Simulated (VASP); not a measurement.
# BaFeO3 (Pm-3m) in VASP: further runs, part 2 of 2

VASP 6.6.1.

### 4 Single point, PBEsol, collinear spin, typed start

This run uses another cell than the first one, of 12.43 Å³/atom, 1.093 times its volume.

File INCAR:

```
SYSTEM = BaFeO3
ALGO = Normal ; EDIFF = 1E-7
ENCUT = 520 ; GGA = PS
ISIF = 2 ; ISMEAR = 0
ISPIN = 2 ; LASPH = .True.
LCHARG = .False. ; LMAXMIX = 4
LORBIT = 11 ; LREAL = .False.
LWAVE = .False. ; MAGMOM = 0 2.92 0.18 0.18 0.18
NBANDS = 30 ; NELM = 150
PREC = Accurate ; SIGMA = 0.1
```

File KPOINTS:

```
k-points
0
Gamma
  10 10 10
  0 0 0
```

File POSCAR:

```
BaFeO3
1.0
    3.9608474134      0.0000000000      0.0000000000
    0.0000000000      3.9608474134      0.0000000000
    0.0000000000      0.0000000000      3.9608474134
Ba Fe O
1 1 3
Direct
    0.0000000000      0.0000000000      0.0000000000
    0.5000000000      0.5000000000      0.5000000000
    0.5000000000      0.5000000000      0.0000000000
    0.0000000000      0.5000000000      0.5000000000
    0.5000000000      0.0000000000      0.5000000000
```

Potentials or basis: VASP PAW PBE potentials, release 64 (Ba_sv, Fe, O).

Launch:

```
> cat potpaw_PBE.64/Ba_sv/POTCAR potpaw_PBE.64/Fe/POTCAR potpaw_PBE.64/O/POTCAR > POTCAR
> mpirun -np 1 vasp_std > vasp.out
```

OUTCAR:

```text
SYSTEM = BaFeO3
   EDIFF = 1E-7
   ENCUT = 520
   GGA = PS
   ISIF = 2
   ISMEAR = 0
   ISPIN = 2
   LASPH = .True.
   LORBIT = 11
   LREAL = .False.
   NELM = 150
   PREC = Accurate

 ion  position               nearest neighbor table
   1  0.000  0.000  0.000-   3 2.80   4 2.80   5 2.80   4 2.80   5 2.80   3 2.80   4 2.80   4 2.80
                             3 2.80   5 2.80   5 2.80   3 2.80   2 3.43   2 3.43   2 3.43   2 3.43
   2  0.500  0.500  0.500-   3 1.98   4 1.98   5 1.98   3 1.98   5 1.98   4 1.98   1 3.43   1 3.43
                             1 3.43   1 3.43   1 3.43   1 3.43   1 3.43   1 3.43
   3  0.500  0.500  0.000-   2 1.98   2 1.98   1 2.80   1 2.80   1 2.80   1 2.80
   4  0.000  0.500  0.500-   2 1.98   2 1.98   1 2.80   1 2.80   1 2.80   1 2.80
   5  0.500  0.000  0.500-   2 1.98   2 1.98   1 2.80   1 2.80   1 2.80   1 2.80

  LATTYP: Found a simple cubic cell.
 ALAT       =     3.9608474134

  Lattice vectors:

 A1 = (   3.9608474134,   0.0000000000,   0.0000000000)
 A2 = (   0.0000000000,   3.9608474134,   0.0000000000)
 A3 = (   0.0000000000,   0.0000000000,   3.9608474134)

Analysis of symmetry for initial positions (statically):
=====================================================================
 Subroutine PRICEL returns:
 Original cell was already a primitive cell.

 Routine SETGRP: Setting up the symmetry group for a
 simple cubic supercell.

 Subroutine GETGRP returns: Found 48 space group operations
 (whereof 48 operations were pure point group operations)
 out of a pool of 48 trial point group operations.

The static configuration has the point symmetry O_h .

Analysis of symmetry for dynamics (positions and initial velocities):
=====================================================================
 Subroutine PRICEL returns:
 Original cell was already a primitive cell.

 Routine SETGRP: Setting up the symmetry group for a
 simple cubic supercell.

 Subroutine GETGRP returns: Found 48 space group operations
 (whereof 48 operations were pure point group operations)
 out of a pool of 48 trial point group operations.

The dynamic configuration has the point symmetry O_h .

Analysis of structural, dynamic, and magnetic symmetry:
=====================================================================
 Subroutine PRICEL returns:
 Original cell was already a primitive cell.

 Routine SETGRP: Setting up the symmetry group for a
 simple cubic supercell.

 Subroutine GETGRP returns: Found 48 space group operations
 (whereof 48 operations were pure point group operations)
 out of a pool of 48 trial point group operations.

The overall configuration has the point symmetry O_h .

 Subroutine INISYM returns: Found 48 space group operations
 (whereof 48 operations are pure point group operations),
 and found     1 'primitive' translations

----------------------------------------------------------------------------------------

                                     Primitive cell

  volume of cell :      62.1390

  direct lattice vectors                    reciprocal lattice vectors
     3.960847413  0.000000000  0.000000000     0.252471225  0.000000000  0.000000000
     0.000000000  3.960847413  0.000000000     0.000000000  0.252471225  0.000000000
     0.000000000  0.000000000  3.960847413     0.000000000  0.000000000  0.252471225

  length of vectors
     3.960847413  3.960847413  3.960847413     0.252471225  0.252471225  0.252471225

  position of ions in fractional coordinates (direct lattice)
     0.000000000  0.000000000  0.000000000
     0.500000000  0.500000000  0.500000000
     0.500000000  0.500000000  0.000000000
[... 87 lines left out ...]
   NFREE  =      0    steps in history (QN), initial steepest desc. (CG)
   ISIF   =      2    stress and relaxation
   ISYM   =      2    0-nonsym 1-usesym 2-fastsym
   POTIM  = 0.5000    time-step for ionic-motion
   TEBEG  =    0.0;   TEEND  =   0.0 temperature during run
   PSTRESS=    0.0 pullay stress
   NELECT =      36.0000    total number of electrons
   NUPDOWN=      -1.0000    fix difference up-down
   EMIN   =  10.00;   EMAX   =-10.00  energy-range for DOS
   EFERMI =   0.00;   METHOD = LEGACY
   ISMEAR =     0;   SIGMA  =   0.10  broadening in eV -4-tet -1-fermi 0-gaus
   EFERMI_NEDOS =   21; number of points for ismear=-14 and -15
   IALGO  =     38    algorithm
   IMIX   =      4    mixing-type and parameters
     AMIX     =   0.40;   BMIX     =  1.00
     AMIX_MAG =   1.60;   BMIX_MAG =  1.00
  volume/ion in A,a.u.               =      12.43        83.87
  Fermi-wavevector in a.u.,A,eV,Ry     =   1.364754  2.579010 25.341560  1.862552
  Thomas-Fermi vector in A             =   2.491042
   LORBIT       =     11    0 simple, 1 ext, 2 COOP (PROOUT), +10 PAW based schemes
   GGA     = PS    functional components
   LHFCALC =     F    Hartree Fock is set to
   AEXX    =    0.0000 exact exchange contribution
   IVDW    =     0    specifies the selected vdW correction
   LEPSILON=     F    determine dielectric tensor
   LRPA    =     F    only Hartree local field effects (RPA)
 spin polarized calculation
 Gauss-broadening in eV      SIGMA  =   0.10
  energy-cutoff  :      520.00
  volume of cell :       62.14
 maximum number of plane-waves:      1743
 NGX is ok and might be reduce to    30
   NGX = 15   NGY = 15   NGZ = 15

 number of electron      35.9999992 magnetization       3.5360763

 Free energy of the ion-electron system (eV)
  ---------------------------------------------------
  ext. energy  EPLUGINS =         0.00000000
  ---------------------------------------------------
  free energy    TOTEN  =       -36.43884628 eV

  energy without entropy =      -36.43371092  energy(sigma->0) =      -36.43627860

 E-fermi :   3.0698     XC(G=0): -11.5711

 val. band max:        3.0547667644   @ k =   0.5000   0.2000   0.2000
 cond. band min:       3.0926279327   @ k =   0.4000   0.2000   0.2000
 fundamental gap:      0.0378611682
 Fermi energy:         3.0697892071

 spin component 1

 k-point     1 :       0.0000    0.0000    0.0000
  band No.  band energies     occupation
      1     -21.9689      1.00000
      2     -14.7984      1.00000
      3     -13.7648      1.00000
      4     -13.7648      1.00000
      5      -7.1781      1.00000
      6      -7.1781      1.00000
[... 781 lines left out ...]
     29      17.9237      0.00000
     30      18.2223      0.00000

 [... further k-points ...]

 spin component 2

 k-point     1 :       0.0000    0.0000    0.0000
  band No.  band energies     occupation
      1     -21.9475      1.00000
      2     -14.5173      1.00000
      3     -13.4368      1.00000
      4     -13.4368      1.00000
      5      -7.1434      1.00000
      6      -7.1434      1.00000
[... 781 lines left out ...]
     29      18.2843      0.00000
     30      18.6364      0.00000

 [... further k-points ...]
[... 5 lines left out ...]
  --------------------------------------------------------------------------------------
  -------------------------------------------------------------------------------------
  Total       -2.4576284     -2.4576284     -2.4576284      0.0000000     -0.0000000      0.0000000
  in kB      -63.3669014    -63.3669014    -63.3669014      0.0000000     -0.0000000      0.0000000
  external PRESSURE =     -63.3669014 kB  Pullay stress =       0.0000000 kB

 VOLUME and BASIS-vectors are now :
 -----------------------------------------------------------------------------
  energy-cutoff  :      520.00
  volume of cell :       62.14
      direct lattice vectors                 reciprocal lattice vectors
     3.960847413  0.000000000  0.000000000     0.252471225  0.000000000  0.000000000
     0.000000000  3.960847413  0.000000000     0.000000000  0.252471225  0.000000000
     0.000000000  0.000000000  3.960847413     0.000000000  0.000000000  0.252471225

 POSITION                                       TOTAL-FORCE (eV/Angst)
 -----------------------------------------------------------------------------------
      0.00000      0.00000      0.00000         0.000000      0.000000      0.000000
      1.98042      1.98042      1.98042         0.000000      0.000000      0.000000
      1.98042      1.98042      0.00000         0.000000      0.000000      0.000000
      0.00000      1.98042      1.98042         0.000000      0.000000      0.000000
      1.98042      0.00000      1.98042         0.000000      0.000000      0.000000
 -----------------------------------------------------------------------------------
    total drift:                                0.000000      0.000000     -0.000000

  FREE ENERGIE OF THE ION-ELECTRON SYSTEM (eV)
  ---------------------------------------------------
  free  energy   TOTEN  =       -36.4388462840 eV

  energy  without entropy=      -36.4337109156  energy(sigma->0) =      -36.43627860

 total charge

# of ion       s       p       d       tot
------------------------------------------
    1        2.004   5.633   0.342   7.978
    2        0.386   0.581   5.963   6.930
    3        1.564   3.371   0.000   4.934
    4        1.564   3.371   0.000   4.934
    5        1.564   3.371   0.000   4.934
--------------------------------------------------
tot          7.080  16.326   6.304  29.711

 magnetization (x)

# of ion       s       p       d       tot
------------------------------------------
    1        0.002   0.011   0.007   0.020
    2        0.017   0.013   2.853   2.883
    3        0.010   0.144   0.000   0.154
    4        0.010   0.144   0.000   0.154
    5        0.010   0.144   0.000   0.154
--------------------------------------------------
tot          0.048   0.456   2.860   3.364
```

Wall time 2 min (1 thread of Intel Xeon 6975P-C (Granite Rapids), shared host); peak memory 0.3 GiB.

Results:

| Quantity | Value |
| --- | --- |
| Free energy | -36.4388 eV |
| Pressure | -6.3 GPa |
| Band gap on the k mesh | none (metal or under the smearing width) |
| Net moment | 3.54 μB per cell |
| Site moments | Ba +0.02; Fe +2.88; O +0.15 μB |
| Valence electrons inside the program's atomic spheres | Ba 7.98; Fe 6.93; O 4.93 |

Levels at points of the mesh, in eV from the Fermi level:
Spin up:
```
           k point  band 16  band 17  band 18  band 19  band 20  band 21  band 22  band 23  band 24  band 25
(0.00, 0.00, 0.00)    -1.80    -1.80    -1.80    -0.83    -0.83    -0.83     4.65     4.65     6.45     7.81
(0.50, 0.00, 0.00)    -2.31    -1.59    -1.59    -0.79    -0.79     0.14     6.68     7.31     8.07     9.46
(0.50, 0.50, 0.00)    -1.48    -1.25    -1.24    -1.24    -0.82     2.24     7.57     7.84     9.52     9.52
(0.50, 0.50, 0.50)    -0.73    -0.64    -0.64    -0.64     2.25     2.25     6.33     6.33     6.33    10.21
```
Spin down:
```
           k point  band 13  band 14  band 15  band 16  band 17  band 18  band 19  band 20
(0.00, 0.00, 0.00)    -1.41    -0.53    -0.53    -0.53    -0.49    -0.49    -0.49     0.45
(0.50, 0.00, 0.00)    -2.37    -2.30    -1.32    -1.32    -0.43     0.45     1.04     1.04
(0.50, 0.50, 0.00)    -3.21    -1.18    -1.18    -0.40     0.93     0.93     1.07     1.15
(0.50, 0.50, 0.50)    -2.84    -0.31    -0.31    -0.31     1.43     1.43     1.43     3.94
```

Caveat: the PAW data sets were made with another functional, which shifts forces and pressure a little; a cell with one magnetic atom can't hold antiferromagnetic order, which such compounds often take; semilocal functionals often make such compounds metallic where correlation or magnetic order opens a gap, which also shifts bond lengths. Spin-orbit coupling is left out, which matters for the levels of Ba.

### 5 The runs side by side

| cell | gap on the mesh (eV) | pressure (GPa) | moment (μB) |
| --- | --- | --- | --- |
| Pm-3m, 11.37 Å³/atom | none | 8.3 | 3.46 |
| Pm-3m, 12.08 Å³/atom | none | -2.4 | 3.50 |
| Pm-3m, 12.43 Å³/atom | none | -6.3 | 3.54 |

Alike in all rows: task single point; level PBEsol; potentials or basis VASP PAW PBE potentials, release 64 (Ba_sv, Fe, O); spin collinear, typed start; k mesh 10 × 10 × 10; cutoff (eV) 520; smearing gaussian 0.1 eV.

Every run on the cell as given and a fine mesh finds a metal.

Caveats: the PAW data sets were made with another functional, which shifts forces and pressure a little; a cell with one magnetic atom can't hold antiferromagnetic order, which such compounds often take; semilocal functionals often make such compounds metallic where correlation or magnetic order opens a gap, which also shifts bond lengths.

Total energies depend on the potentials used, so only differences within one code and one set of settings carry meaning.
